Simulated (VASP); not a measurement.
# LiHPd (P4/mmm) in VASP: single point with PBEsol+D3(BJ)

Aim: the single point of LiHPd with PBEsol+D3(BJ).

All numbers are computed with VASP 6.6.1; they aren't measurements. Logs are shortened: lines on timing, memory, paths and dates and some standing lists are left out, and cuts for length are marked.

**1. Starting point**

The structure is tetragonal, space group P4/mmm (No. 123). Conventional cell: a = 2.779 Å, b = 2.779 Å, c = 3.904 Å, α = 90.00°, β = 90.00°, γ = 90.00°. Around Li (site symmetry 4/mmm) lie 2 H at 1.95 Å. Around H (site symmetry 4/mmm) lie 2 Li at 1.95 Å and 4 Pd at 1.97 Å. Pd (site symmetry 4/mmm) has 4 H at 1.97 Å as nearest neighbours.

The cell comes from a database or a generator and needn't be the stable form of this composition.

**2. Single point, PBEsol+D3(BJ)**

Contents of INCAR:

```
ALGO = Normal ; EDIFF = 1E-6
ENCUT = 520 ; GGA = PS
ISIF = 2 ; ISMEAR = 0
IVDW = 12 ; LASPH = T
LCHARG = F ; LREAL = F
LWAVE = F ; NBANDS = 14
NELM = 100 ; PREC = Accurate
SIGMA = 0.2
```

Contents of KPOINTS:

```
k-points
0
Gamma
  5 5 4
```

Contents of POSCAR:

```
LiHPd
1.0
    2.7794670000      0.0000000000      0.0000000000
    0.0000000000      2.7794670000      0.0000000000
    0.0000000000      0.0000000000      3.9043150000
Li H Pd
1 1 1
Direct
    0.5000000000      0.5000000000      0.5000000000
    0.5000000000      0.5000000000      0.0000000000
    0.0000000000      0.0000000000      0.0000000000
```

Potentials or basis: VASP PAW PBE potentials, release 64 (Li_sv, H, Pd).

Started as:

```sh
> cat potpaw_PBE.64/Li_sv/POTCAR potpaw_PBE.64/H/POTCAR potpaw_PBE.64/Pd/POTCAR > POTCAR
> mpirun -np 1 vasp_std > vasp.out
```

OUTCAR:

```text
EDIFF = 1E-6
   ENCUT = 520
   GGA = PS
   ISIF = 2
   ISMEAR = 0
   IVDW = 12
   LASPH = T
   LREAL = F
   NELM = 100
   PREC = Accurate
 IVDW          = 12

 ion  position               nearest neighbor table
   1  0.500  0.500  0.500-   3 2.77   3 2.77   3 2.77   3 2.77   3 2.77   3 2.77   3 2.77   3 2.77

   2  0.500  0.500  0.000-   3 1.97   3 1.97   3 1.97   3 1.97
   3  0.000  0.000  0.000-   2 1.97   2 1.97   2 1.97   2 1.97   1 2.77   1 2.77   1 2.77   1 2.77
                             1 2.77   1 2.77   1 2.77   1 2.77

  LATTYP: Found a simple tetragonal cell.
 ALAT       =     2.7794670000
 C/A-ratio  =     1.4046991743

  Lattice vectors:

 A1 = (   2.7794670000,   0.0000000000,   0.0000000000)
 A2 = (   0.0000000000,   2.7794670000,   0.0000000000)
 A3 = (   0.0000000000,   0.0000000000,   3.9043150000)

Analysis of symmetry for initial positions (statically):
=====================================================================
 Subroutine PRICEL returns:
 Original cell was already a primitive cell.

 Routine SETGRP: Setting up the symmetry group for a
 simple tetragonal supercell.

 Subroutine GETGRP returns: Found 16 space group operations
 (whereof 16 operations were pure point group operations)
 out of a pool of 16 trial point group operations.

The static configuration has the point symmetry D_4h.

Analysis of symmetry for dynamics (positions and initial velocities):
=====================================================================
 Subroutine PRICEL returns:
 Original cell was already a primitive cell.

 Routine SETGRP: Setting up the symmetry group for a
 simple tetragonal supercell.

 Subroutine GETGRP returns: Found 16 space group operations
 (whereof 16 operations were pure point group operations)
 out of a pool of 16 trial point group operations.

The dynamic configuration has the point symmetry D_4h.

 Subroutine INISYM returns: Found 16 space group operations
 (whereof 16 operations are pure point group operations),
 and found     1 'primitive' translations

----------------------------------------------------------------------------------------

                                     Primitive cell

  volume of cell :      30.1625

  direct lattice vectors                    reciprocal lattice vectors
     2.779467000  0.000000000  0.000000000     0.359781210  0.000000000  0.000000000
[... 92 lines left out ...]
   NELECT =      14.0000    total number of electrons
   NUPDOWN=      -1.0000    fix difference up-down
   EMIN   =  10.00;   EMAX   =-10.00  energy-range for DOS
   EFERMI =   0.00;   METHOD = LEGACY
   ISMEAR =     0;   SIGMA  =   0.20  broadening in eV -4-tet -1-fermi 0-gaus
   EFERMI_NEDOS =   21; number of points for ismear=-14 and -15
   IALGO  =     38    algorithm
   IMIX   =      4    mixing-type and parameters
     AMIX     =   0.40;   BMIX     =  1.00
     AMIX_MAG =   1.60;   BMIX_MAG =  1.00
  volume/ion in A,a.u.               =      10.05        67.85
  Fermi-wavevector in a.u.,A,eV,Ry     =   1.267540  2.395303 21.859892  1.606657
  Thomas-Fermi vector in A             =   2.400682
   LORBIT       =      0    0 simple, 1 ext, 2 COOP (PROOUT), +10 PAW based schemes
   GGA     = PS    functional components
   LHFCALC =     F    Hartree Fock is set to
   AEXX    =    0.0000 exact exchange contribution
   IVDW    =    12    specifies the selected vdW correction
   LEPSILON=     F    determine dielectric tensor
   LRPA    =     F    only Hartree local field effects (RPA)
 non-spin polarized calculation
 Gauss-broadening in eV      SIGMA  =   0.20
  energy-cutoff  :      520.00
  volume of cell :       30.16
 maximum number of plane-waves:       830
 NGX is ok and might be reduce to    24
   NGX = 11   NGY = 11   NGZ = 15

 number of electron      14.0000009 magnetization

 Free energy of the ion-electron system (eV)
  ---------------------------------------------------
  ext. energy  EPLUGINS =         0.00000000
  ---------------------------------------------------
  free energy    TOTEN  =       -12.52435904 eV

  energy without entropy =      -12.51593105  energy(sigma->0) =      -12.52014505

 E-fermi :   6.2320     XC(G=0): -11.0108

 val. band max:        6.0420120577   @ k =   0.4000   0.0000   0.5000
 cond. band min:       6.2850364285   @ k =   0.2000   0.2000   0.5000
 fundamental gap:      0.2430243708
 Fermi energy:         6.2320120279

 k-point     1 :       0.0000    0.0000    0.0000
  band No.  band energies     occupation
      1     -38.9091      2.00000
      2      -3.0949      2.00000
      3       1.3313      2.00000
      4       1.9497      2.00000
      5       4.2128      2.00000
      6       4.2128      2.00000
      7       4.5893      2.00000
      8       7.6383      0.00000
      9      11.7643      0.00000
     10      16.4500      0.00000
     11      16.4500      0.00000
     12      20.8341      0.00000
     13      21.4796      0.00000
     14      25.0309      0.00000
[... 275 lines left out ...]
      1     -38.8731      2.00000
      2      -1.6429      2.00000
      3       2.2354      2.00000
      4       2.3978      2.00000
      5       4.2207      2.00000
      6       4.8433      2.00000
      7       7.3629      0.00000
      8       9.8665      0.00000
      9      11.6386      0.00000
     10      12.2532      0.00000
     11      12.9456      0.00000
     12      15.0178      0.00000
     13      16.2920      0.00000
     14      18.3673      0.00000

------------------------ aborting loop because EDIFF is reached ----------------------------------------

 Edisp (eV)   -0.85260

 E8    (eV) :    -0.5425

  FORCE on cell =-STRESS in cart. coord.  units (eV):
  Direction    XX          YY          ZZ          XY          YZ          ZX
  --------------------------------------------------------------------------------------
  -------------------------------------------------------------------------------------
  Total      -1.49505    -1.49505    -0.89250     0.00000    -0.00000     0.00000
  in kB     -79.41429   -79.41429   -47.40806     0.00000    -0.00000     0.00000
  external pressure =      -68.75 kB  Pullay stress =        0.00 kB

 VOLUME and BASIS-vectors are now :
 -----------------------------------------------------------------------------
  energy-cutoff  :      520.00
  volume of cell :       30.16
      direct lattice vectors                 reciprocal lattice vectors
     2.779467000  0.000000000  0.000000000     0.359781210  0.000000000  0.000000000
     0.000000000  2.779467000  0.000000000     0.000000000  0.359781210  0.000000000
     0.000000000  0.000000000  3.904315000     0.000000000  0.000000000  0.256126875

 POSITION                                       TOTAL-FORCE (eV/Angst)
 -----------------------------------------------------------------------------------
      1.38973      1.38973      1.95216         0.000000      0.000000      0.000000
      1.38973      1.38973      0.00000         0.000000      0.000000      0.000000
      0.00000      0.00000      0.00000         0.000000      0.000000      0.000000
 -----------------------------------------------------------------------------------
    total drift:                                0.000000      0.000000      0.000000

  FREE ENERGIE OF THE ION-ELECTRON SYSTEM (eV)
  ---------------------------------------------------
  free  energy   TOTEN  =       -13.3769624190 eV

  energy  without entropy=      -13.3685344301  energy(sigma->0) =      -13.37274842
```

It took 4.3 s on 1 thread of AMD EPYC 9R45 (Zen 5), shared host; peak memory 0.13 GiB.

What came out:

```yaml
Free_energy: -13.3770 eV
Band_gap_on_the_k_mesh: none (metal or under the smearing width)
Dispersion_energy_per_atom: -0.284 eV
```

Caveat: the k mesh is coarse (spacing up to 0.45 Å⁻¹), so the values aren't converged; the cutoff is under 1.25 times the usual one of these potentials, so pressure, stress and relaxed cells hold a basis-set (Pulay) error; the PAW data sets were made with another functional, which shifts forces and pressure a little; pairwise dispersion overbinds metals, which lowers pressure and volume.
